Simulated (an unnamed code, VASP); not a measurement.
**AlP: VASP beside the unnamed code**

Aim: how closely do two programs agree when they are given the same cell, functional and k mesh? The cell is taken from a series of runs on this material, whose earlier steps may have relaxed, scaled, displaced or heated it; both programs get it as it stands.

Program: the unnamed code. Level of theory: plane waves, with VASP 6.6.1 beside it; LDA. Results are calculated unless marked as measured.

### 1. Set-up

The structure is cubic, space group F-43m (No. 216). Conventional cell: a = 5.416 Å, b = 5.416 Å, c = 5.416 Å, α = 90.00°, β = 90.00°, γ = 90.00°. Nearest to Al lie 4 P at 2.35 Å. Nearest to P lie 4 Al at 2.35 Å. Farther neighbours are not listed.

As a file:

```cif
data_structure
_symmetry_space_group_name_H-M 'F-43m'
_symmetry_Int_Tables_number 216
_cell_length_a 5.4157
_cell_length_b 5.4157
_cell_length_c 5.4157
_cell_angle_alpha 90.000
_cell_angle_beta 90.000
_cell_angle_gamma 90.000
_cell_volume 158.84
loop_
_atom_site_label
_atom_site_type_symbol
_atom_site_symmetry_multiplicity
_atom_site_Wyckoff_symbol
_atom_site_fract_x
_atom_site_fract_y
_atom_site_fract_z
_atom_site_occupancy
Al1 Al 4 a 0.00000 0.00000 0.00000 1
P1 P 4 c 0.25000 0.25000 0.25000 1
```

### 2. VASP: zone-centre phonons, LDA, pair 1

Second derivatives magnify differences that forces hide, and they need a tight electronic threshold.

Lines of VASP's logs that name or quote its potential files are left out.

The input, INCAR:

```
SYSTEM = AlP
PREC = Accurate
ENCUT = 500
EDIFF = 1E-08
NELM = 120
ISMEAR = 0
SIGMA = 0.01
LREAL = .FALSE.
ALGO = Normal
GGA = CA
NBANDS = 10
LORBIT = 11
LWAVE = .FALSE.
LCHARG = .FALSE.
ISIF = 2
IBRION = 8
LEPSILON = .TRUE.
LASPH = .TRUE.
GGA_COMPAT = .FALSE.
EFERMI = MIDGAP
KPAR = 2
```

The input, POSCAR:

```
AlP
1.0
    0.0000000000      2.7078621610      2.7078621610
    2.7078621610      0.0000000000      2.7078621610
    2.7078621610      2.7078621610      0.0000000000
Al P
1 1
Direct
    0.0000000000      0.0000000000      0.0000000000
    0.7500000000      0.7500000000      0.7500000000
```

The input, KPOINTS:

```
Automatic mesh
0
Gamma
12 12 12
0 0 0
```

Potentials, in the order of the species: Al and P (LDA family, release 64).

Launch:

```console
$ mpirun -np 2 vasp_std
```

Numbers of over 12 decimals in the logs are rounded to 6 here.

What it wrote:

```text
[banner, memory and clock lines left out]
running    2 mpi-ranks, on    1 nodes
 distrk:  each k-point on    1 cores,    2 groups
 distr:  one band on    1 cores,    1 groups

 POSCAR found type information on POSCAR AlP
 POSCAR found :  2 types and       2 ions
 LDA part: xc-table for (Slater(with rela. corr.)+CA(PZ))
 , standard interpolation
 POSCAR, INCAR and KPOINTS ok, starting setup
 FFT: planning ... GRIDC
 FFT: planning ... GRID_SOFT
 FFT: planning ... GRID
 WAVECAR not read
 entering main loop
       N       E                     dE             d eps       ncg     rms          rms(c)
DAV:   1     0.103676595143E+02    0.10368E+02   -0.30970E+03  1472   0.598E+02
DAV:   2    -0.110125030564E+02   -0.21380E+02   -0.20416E+02  1876   0.898E+01
DAV:   3    -0.118471262563E+02   -0.83462E+00   -0.83312E+00  1802   0.183E+01
DAV:   4    -0.118538728202E+02   -0.67466E-02   -0.67455E-02  1714   0.196E+00
DAV:   5    -0.118539549773E+02   -0.82157E-04   -0.82156E-04  1818   0.207E-01    0.475E+00
DAV:   6    -0.114843925878E+02    0.36956E+00   -0.72752E-01  1608   0.337E+00    0.297E+00
DAV:   7    -0.114172125958E+02    0.67180E-01   -0.23696E-01  1832   0.206E+00    0.147E+00
DAV:   8    -0.114122028691E+02    0.50097E-02   -0.17939E-02  1564   0.665E-01    0.183E-01
DAV:   9    -0.114120402906E+02    0.16258E-03   -0.11785E-03  1586   0.186E-01    0.557E-02
DAV:  10    -0.114120525357E+02   -0.12245E-04   -0.41832E-05  1684   0.365E-02    0.179E-02
DAV:  11    -0.114120546730E+02   -0.21373E-05   -0.49103E-06  1698   0.127E-02    0.139E-02
DAV:  12    -0.114120544124E+02    0.26065E-06   -0.16390E-06  1578   0.553E-03    0.224E-03
DAV:  13    -0.114120544045E+02    0.78584E-08   -0.58249E-08  1614   0.141E-03
   1 F= -.11412054E+02 E0= -.11412054E+02  d E =0.000000E+00
 Linear response reoptimize wavefunctions to high precision
DAV:   1    -0.114120544035E+02    0.10641E-08   -0.37285E-09  1636   0.329E-04
DAV:   2    -0.114120544035E+02   -0.22737E-12   -0.37481E-11   832   0.458E-05
 Linear response G [H, r] |phi>, progress :
  Direction:   1
       N       E                     dE             d eps       ncg     rms
RMM:   1    -0.440780471734E+02   -0.44078E+02   -0.35278E+01  3715   0.437E+01
RMM:   2    -0.322102637763E+02    0.11868E+02   -0.52117E+00  2400   0.122E+01
RMM:   3    -0.321053681260E+02    0.10490E+00   -0.26912E-01  2421   0.207E+00
RMM:   4    -0.320904935995E+02    0.14875E-01   -0.15773E-02  2513   0.322E-01
RMM:   5    -0.320894568838E+02    0.10367E-02   -0.32360E-03  2515   0.554E-02
RMM:   6    -0.320891811899E+02    0.27569E-03   -0.39915E-04  2587   0.109E-02
RMM:   7    -0.320891490142E+02    0.32176E-04   -0.73226E-05  2565   0.209E-03
RMM:   8    -0.320891429272E+02    0.60870E-05   -0.10827E-05  2632   0.458E-04
RMM:   9    -0.320891421693E+02    0.75784E-06   -0.24327E-06  2092   0.112E-04
RMM:  10    -0.320891421659E+02    0.33895E-08   -0.47937E-07  1616   0.475E-05
RMM:  11    -0.320891421647E+02    0.12795E-08   -0.13162E-06  1290   0.374E-05
RMM:  12    -0.320891421668E+02   -0.21753E-08   -0.16677E-07  1062   0.373E-05
RMM:  13    -0.320891421658E+02    0.10567E-08    0.55046E-07   873   0.374E-05
RMM:  14    -0.320891421665E+02   -0.77731E-09   -0.40068E-07   754   0.373E-05
 Linear response G [H, r] |phi>, progress :
  Direction:   2
       N       E                     dE             d eps       ncg     rms
RMM:   1    -0.431158801173E+02   -0.43116E+02   -0.56960E+01  3680   0.420E+01
RMM:   2    -0.333702629899E+02    0.97456E+01   -0.41940E+00  2384   0.113E+01
RMM:   3    -0.332901552460E+02    0.80108E-01   -0.23785E-01  2417   0.184E+00
RMM:   4    -0.332757736754E+02    0.14382E-01   -0.15351E-02  2502   0.294E-01
RMM:   5    -0.332747401619E+02    0.10335E-02   -0.32120E-03  2514   0.512E-02
RMM:   6    -0.332744653855E+02    0.27478E-03   -0.39703E-04  2587   0.100E-02
RMM:   7    -0.332744332912E+02    0.32094E-04   -0.74794E-05  2573   0.196E-03
RMM:   8    -0.332744259445E+02    0.73467E-05   -0.66303E-06  2633   0.430E-04
RMM:   9    -0.332744248090E+02    0.11355E-05    0.13062E-06  2063   0.108E-04
RMM:  10    -0.332744248044E+02    0.46429E-08    0.53927E-08  1595   0.481E-05
 Linear response G [H, r] |phi>, progress :
  Direction:   3
       N       E                     dE             d eps       ncg     rms
RMM:   1    -0.243470584847E+02   -0.24347E+02    0.13873E+02  3544   0.416E+01
RMM:   2    -0.205880875259E+02    0.37590E+01   -0.38634E+00  2352   0.110E+01
RMM:   3    -0.205412207967E+02    0.46867E-01   -0.12616E-01  2360   0.203E+00
RMM:   4    -0.205400490775E+02    0.11717E-02   -0.22688E-03  2470   0.326E-01
RMM:   5    -0.205400742759E+02   -0.25198E-04   -0.78521E-05  2458   0.580E-02
RMM:   6    -0.205400764392E+02   -0.21632E-05   -0.25889E-06  2550   0.119E-02
RMM:   7    -0.205400766502E+02   -0.21099E-06   -0.57303E-08  2556   0.232E-03
RMM:   8    -0.205400766666E+02   -0.16431E-07   -0.44922E-07  2528   0.524E-04
RMM:   9    -0.205400766542E+02    0.12389E-07   -0.33543E-07  2156   0.128E-04
RMM:  10    -0.205400766265E+02    0.27723E-07   -0.50782E-07  1768   0.519E-05
RMM:  11    -0.205400766263E+02    0.23596E-09    0.77473E-07  1293   0.380E-05
RMM:  12    -0.205400766263E+02   -0.84476E-10    0.21777E-06   965   0.378E-05
RMM:  13    -0.205400766263E+02    0.13326E-10    0.16441E-06   762   0.378E-05
[...]
RMM:   1    -0.863449754441E+00   -0.86345E+00   -0.35511E+00 12872   0.329E+00
RMM:   2    -0.893060026501E+00   -0.29610E-01   -0.13121E-02  9188   0.664E-01    0.144E+00
RMM:   3    -0.833537244043E+00    0.59523E-01   -0.42206E-02  9077   0.896E-01    0.738E-01
RMM:   4    -0.848425377488E+00   -0.14888E-01   -0.25771E-02  9232   0.732E-01    0.200E-01
RMM:   5    -0.862179075384E+00   -0.13754E-01   -0.10073E-03  9135   0.193E-01    0.504E-02
RMM:   6    -0.862388880402E+00   -0.20981E-03   -0.25796E-05  9573   0.320E-02    0.298E-02
RMM:   7    -0.862825819517E+00   -0.43694E-03   -0.35624E-06  9491   0.101E-02    0.171E-03
RMM:   8    -0.862856181408E+00   -0.30362E-04   -0.20584E-07  9832   0.239E-03    0.384E-04
RMM:   9    -0.862860508661E+00   -0.43273E-05    0.10888E-08  9715   0.659E-04    0.324E-04
RMM:  10    -0.862861284101E+00   -0.77544E-06    0.22695E-08  9116   0.127E-04    0.110E-04
RMM:  11    -0.862861148406E+00    0.13569E-06    0.20974E-08  6882   0.469E-05    0.863E-06
 change of polarisation eV/A/(eV/A) component  1 :     1.611     0.432     0.261
 dielectric tensor                  component  1 :     8.343     1.970     1.190
 Linear response to external field, progress :
  Direction:   2
       N       E                     dE             d eps       ncg     rms          rms(c)
RMM:   1    -0.863461762536E+00   -0.86346E+00   -0.35512E+00 12875   0.329E+00
RMM:   2    -0.893060151886E+00   -0.29598E-01   -0.13117E-02  9190   0.664E-01    0.144E+00
RMM:   3    -0.833538219833E+00    0.59522E-01   -0.42192E-02  9078   0.896E-01    0.738E-01
RMM:   4    -0.848425367746E+00   -0.14887E-01   -0.25763E-02  9233   0.732E-01    0.200E-01
RMM:   5    -0.862178838415E+00   -0.13753E-01   -0.10074E-03  9136   0.193E-01    0.504E-02
RMM:   6    -0.862388886689E+00   -0.21005E-03   -0.25876E-05  9573   0.320E-02    0.298E-02
RMM:   7    -0.862825862814E+00   -0.43698E-03   -0.35813E-06  9489   0.101E-02    0.171E-03
RMM:   8    -0.862856209161E+00   -0.30346E-04   -0.20847E-07  9830   0.239E-03    0.384E-04
RMM:   9    -0.862860524465E+00   -0.43153E-05    0.19955E-08  9706   0.658E-04    0.324E-04
RMM:  10    -0.862861308676E+00   -0.78421E-06    0.80859E-08  9105   0.127E-04    0.108E-04
RMM:  11    -0.862861170193E+00    0.13848E-06    0.29318E-08  6828   0.463E-05    0.946E-06
 change of polarisation eV/A/(eV/A) component  2 :     0.338     1.611     0.297
 dielectric tensor                  component  2 :     1.539     8.343     1.353
 Linear response to external field, progress :
  Direction:   3
       N       E                     dE             d eps       ncg     rms          rms(c)
RMM:   1    -0.863450979137E+00   -0.86345E+00   -0.35511E+00 12872   0.329E+00
RMM:   2    -0.893060048154E+00   -0.29609E-01   -0.13121E-02  9190   0.664E-01    0.144E+00
RMM:   3    -0.833538239152E+00    0.59522E-01   -0.42192E-02  9078   0.896E-01    0.738E-01
RMM:   4    -0.848425405858E+00   -0.14887E-01   -0.25763E-02  9233   0.732E-01    0.200E-01
RMM:   5    -0.862178808402E+00   -0.13753E-01   -0.10074E-03  9140   0.193E-01    0.504E-02
RMM:   6    -0.862388898869E+00   -0.21009E-03   -0.25883E-05  9567   0.320E-02    0.298E-02
RMM:   7    -0.862825863927E+00   -0.43697E-03   -0.35816E-06  9494   0.101E-02    0.171E-03
RMM:   8    -0.862856208246E+00   -0.30344E-04   -0.20784E-07  9830   0.239E-03    0.384E-04
RMM:   9    -0.862860523292E+00   -0.43150E-05    0.20378E-08  9707   0.658E-04    0.324E-04
RMM:  10    -0.862861307867E+00   -0.78458E-06    0.80975E-08  9136   0.127E-04    0.108E-04
RMM:  11    -0.862861169226E+00    0.13864E-06    0.22813E-08  6809   0.464E-05    0.946E-06
 change of polarisation eV/A/(eV/A) component  3 :     0.286     0.407     1.611
 dielectric tensor                  component  3 :     1.303     1.856     8.343
 Linear response DOF=           2
 Linear response progress:
  Degree of freedom:   1/  2
       N       E                     dE             d eps       ncg     rms          rms(c)
RMM:   1    -0.713947782314E-02   -0.71395E-02   -0.90769E-04 13306   0.573E-01
RMM:   2    -0.596321686264E-02    0.11763E-02   -0.49403E-04  8709   0.135E-01    0.693E-02
RMM:   3    -0.589655401850E-02    0.66663E-04   -0.37207E-05  9226   0.298E-02    0.407E-02
RMM:   4    -0.589612295005E-02    0.43107E-06   -0.36353E-05  8907   0.272E-02    0.633E-03
RMM:   5    -0.588560294000E-02    0.10520E-04    0.28968E-07  9326   0.634E-03    0.933E-04
RMM:   6    -0.588395703966E-02    0.16459E-05   -0.33885E-07  9496   0.107E-03    0.400E-04
RMM:   7    -0.588245019376E-02    0.15068E-05   -0.36910E-07  9454   0.383E-04    0.765E-05
RMM:   8    -0.588241089893E-02    0.39295E-07    0.25920E-08  9652   0.725E-05    0.293E-05
RMM:   9    -0.588240428304E-02    0.66159E-08   -0.12129E-08  9750   0.222E-05    0.284E-06
 first order change of Fermi-energy   0.92969E+00
 force on displaced ion       1 direction 1 : -10.553   0.000   0.000
 Born effective charge ion    1 direction 1 :   2.205   0.000   0.000
 Linear response progress:
  Degree of freedom:   2/  2
       N       E                     dE             d eps       ncg     rms          rms(c)
RMM:   1    -0.501977149649E-01   -0.50198E-01    0.39287E-02 13058   0.148E+00
RMM:   2    -0.490777672830E-01    0.11199E-02   -0.12438E-03  8666   0.214E-01    0.116E-01
RMM:   3    -0.493215100880E-01   -0.24374E-03   -0.18107E-04  8961   0.593E-02    0.614E-02
RMM:   4    -0.497805632722E-01   -0.45905E-03   -0.11144E-04  8983   0.450E-02    0.143E-02
RMM:   5    -0.497744061795E-01    0.61571E-05   -0.97670E-06  9329   0.137E-02    0.605E-03
RMM:   6    -0.497748209825E-01   -0.41480E-06   -0.32147E-07  9578   0.185E-03    0.526E-03
RMM:   7    -0.497784752050E-01   -0.36542E-05   -0.19058E-07  9391   0.108E-03    0.821E-04
RMM:   8    -0.497777337912E-01    0.74141E-06   -0.80858E-08  9696   0.201E-04    0.145E-04
RMM:   9    -0.497774337053E-01    0.30009E-06   -0.29428E-08  9497   0.689E-05    0.154E-05
RMM:  10    -0.497774584140E-01   -0.24709E-07   -0.27176E-08 10074   0.117E-05    0.929E-06
RMM:  11    -0.497774766233E-01   -0.18209E-07   -0.21025E-08  9593   0.392E-06    0.147E-06
RMM:  12    -0.497774716831E-01    0.49402E-08   -0.27278E-10  6722   0.154E-06    0.419E-07
 first order change of Fermi-energy  -0.92945E+00
 force on displaced ion       2 direction 1 : -10.550  -0.000  -0.000
 Born effective charge ion    2 direction 1 :  -2.208   0.000   0.000
 Born effective charges drift removed
 Linear response finished
```

OUTCAR, selected parts (step 2):

```text
ion  position               nearest neighbor table
   1  0.000  0.000  0.000-   2 2.35   2 2.35   2 2.35   2 2.35
   2  0.750  0.750  0.750-   1 2.35   1 2.35   1 2.35   1 2.35

  LATTYP: Found a face centered cubic cell.
 ALAT       =     5.4157243220

 Subroutine GETGRP returns: Found 24 space group operations
 (whereof 24 operations were pure point group operations)

The static configuration has the point symmetry T_d .

 Found     72 irreducible k-points:

   k-points           NKPTS =     72   k-points in BZ     NKDIM =     72   number of bands    NBANDS=     10

   dimension x,y,z NGX =    28 NGY =   28 NGZ =   28
   dimension x,y,z NGXF=    56 NGYF=   56 NGZF=   56

   ENCUT  =  500.0 eV  36.75 Ry    6.06 a.u.   6.98  6.98  6.98*2*pi/ulx,y,z

   NELECT =       8.0000    total number of electrons

 k-points in reciprocal lattice and weights: Automatic mesh
   0.00000000  0.00000000  0.00000000       0.001
   0.08333333  0.00000000  0.00000000       0.005
   0.16666667  0.00000000  0.00000000       0.005
   0.25000000  0.00000000  0.00000000       0.005
   0.33333333  0.00000000  0.00000000       0.005
   0.41666667  0.00000000  0.00000000       0.005
   0.50000000  0.00000000  0.00000000       0.002
   0.08333333  0.08333333  0.00000000       0.003
   0.16666667  0.08333333  0.00000000       0.014
[...]
-0.33333333  0.50000000  0.16666667       0.007
  -0.25000000  0.50000000  0.25000000       0.003

 average (electrostatic) potential at core
       1 -73.0067       2 -83.5208

  Total        0.2411991      0.2411991      0.2411991      0.0000000      0.0000000      0.0000000
  in kB        9.7314275      9.7314275      9.7314275      0.0000000      0.0000000      0.0000000
  external PRESSURE =       9.7314275 kB  Pullay stress =       0.0000000 kB

  energy-cutoff  :      500.00
  volume of cell :       39.71
      direct lattice vectors                 reciprocal lattice vectors
     0.000000000  2.707862161  2.707862161    -0.184647508  0.184647508  0.184647508
     2.707862161  0.000000000  2.707862161     0.184647508 -0.184647508  0.184647508
     2.707862161  2.707862161  0.000000000     0.184647508  0.184647508 -0.184647508

 POSITION                                       TOTAL-FORCE (eV/Angst)
 -----------------------------------------------------------------------------------
      0.00000      0.00000      0.00000         0.000000      0.000000      0.000000
      4.06179      4.06179      4.06179        -0.000000     -0.000000     -0.000000
 -----------------------------------------------------------------------------------
    total drift:                                0.000000      0.000000     -0.000000

 MACROSCOPIC STATIC DIELECTRIC TENSOR (including local field effects in DFT)
 ------------------------------------------------------
           8.342652     0.000000    -0.000000
           0.000000     8.342652     0.000000
          -0.000000     0.000000     8.342652
 ------------------------------------------------------

 PIEZOELECTRIC TENSOR (including local field effects)  for field in x, y, z        (C/m^2)
          XX          YY          ZZ          XY          YZ          ZX
  --------------------------------------------------------------------------------
  x     0.00000    -0.00000    -0.00000     0.00000     0.67767    -0.00000
  y     0.00000     0.00000     0.00000    -0.00000     0.00000     0.67767
  z     0.00000     0.00000     0.00000     0.67767     0.00000    -0.00000

 BORN EFFECTIVE CHARGES (including local field effects) (in |e|, cummulative output)
 ---------------------------------------------------------------------------------
 ion    1
    1     2.20760     0.00000     0.00000
    2     0.00000     2.20760     0.00000
    3     0.00000     0.00000     2.20760
 ion    2
    1    -2.20760    -0.00000     0.00000
    2     0.00000    -2.20760    -0.00000
    3     0.00000     0.00000    -2.20760

 Eigenvectors and eigenvalues of the dynamical matrix
 ----------------------------------------------------

   1 f  =   13.372975 THz    84.024881 2PiTHz  446.074436 cm-1    55.306156 meV
             X         Y         Z           dx          dy          dz
      0.000000  0.000000  0.000000    -0.731099    0.000000    0.000000
      4.061793  4.061793  4.061793     0.682272    0.000000    0.000000

   2 f  =   13.372975 THz    84.024881 2PiTHz  446.074436 cm-1    55.306156 meV
             X         Y         Z           dx          dy          dz
      0.000000  0.000000  0.000000     0.000000   -0.731099    0.000000
      4.061793  4.061793  4.061793    -0.000000    0.682272   -0.000000

   3 f  =   13.372975 THz    84.024881 2PiTHz  446.074436 cm-1    55.306156 meV
             X         Y         Z           dx          dy          dz
      0.000000  0.000000  0.000000     0.000000    0.000000    0.731099
      4.061793  4.061793  4.061793     0.000000   -0.000000   -0.682272

   4 f/i=    0.000753 THz     0.004728 2PiTHz    0.025101 cm-1     0.003112 meV
             X         Y         Z           dx          dy          dz
      0.000000  0.000000  0.000000    -0.046837   -0.258912   -0.629496
      4.061793  4.061793  4.061793    -0.050189   -0.277442   -0.674546

   5 f/i=    0.000753 THz     0.004728 2PiTHz    0.025101 cm-1     0.003112 meV
             X         Y         Z           dx          dy          dz
      0.000000  0.000000  0.000000    -0.400937   -0.499407    0.235238
      4.061793  4.061793  4.061793    -0.429631   -0.535147    0.252073

   6 f/i=    0.000753 THz     0.004728 2PiTHz    0.025101 cm-1     0.003112 meV
             X         Y         Z           dx          dy          dz
      0.000000  0.000000  0.000000    -0.550046    0.386073   -0.117866
      4.061793  4.061793  4.061793    -0.589410    0.413702   -0.126301

 MACROSCOPIC STATIC DIELECTRIC TENSOR IONIC CONTRIBUTION
 ------------------------------------------------------
           2.104653    -0.000000     0.000000
          -0.000000     2.104653    -0.000000
           0.000000    -0.000000     2.104653
 ------------------------------------------------------

 ELASTIC MODULI CONTR FROM IONIC RELAXATION (kBar)
 Direction    XX          YY          ZZ          XY          YZ          ZX
 --------------------------------------------------------------------------------
 XX          -0.0000      0.0000      0.0000     -0.0000      0.0000     -0.0000
 YY           0.0000     -0.0000     -0.0000     -0.0000     -0.0000      0.0000
 ZZ           0.0000     -0.0000     -0.0000      0.0000     -0.0000     -0.0000
 XY          -0.0000     -0.0000      0.0000   -302.0141     -0.0000      0.0000
 YZ           0.0000     -0.0000     -0.0000     -0.0000   -302.0141      0.0000
 ZX          -0.0000      0.0000     -0.0000      0.0000      0.0000   -302.0141
 --------------------------------------------------------------------------------

 PIEZOELECTRIC TENSOR IONIC CONTR  for field in x, y, z        (C/m^2)
          XX          YY          ZZ          XY          YZ          ZX
  --------------------------------------------------------------------------------
  x     0.00000    -0.00000    -0.00000    -0.00000    -0.75020     0.00000
  y    -0.00000     0.00000    -0.00000     0.00000     0.00000    -0.75020
  z    -0.00000    -0.00000     0.00000    -0.75020    -0.00000     0.00000
```

(Part 1 of 3 ends here.)

[Lines on the potential files, build, host, timing and source positions are cut from VASP's logs without a mark.]

[Logs are printed without paths, hosts, clocks, repeated set-up lines and the standing remarks that a program may print on its own settings, such as how far it seeks lower states.]

[Hosts, paths, dates, database ids (printed as entryN), source tags and the programs' standing remarks are cut or masked in the printed files.]

[VASP runs that did not converge can be left out without a line of their own.]
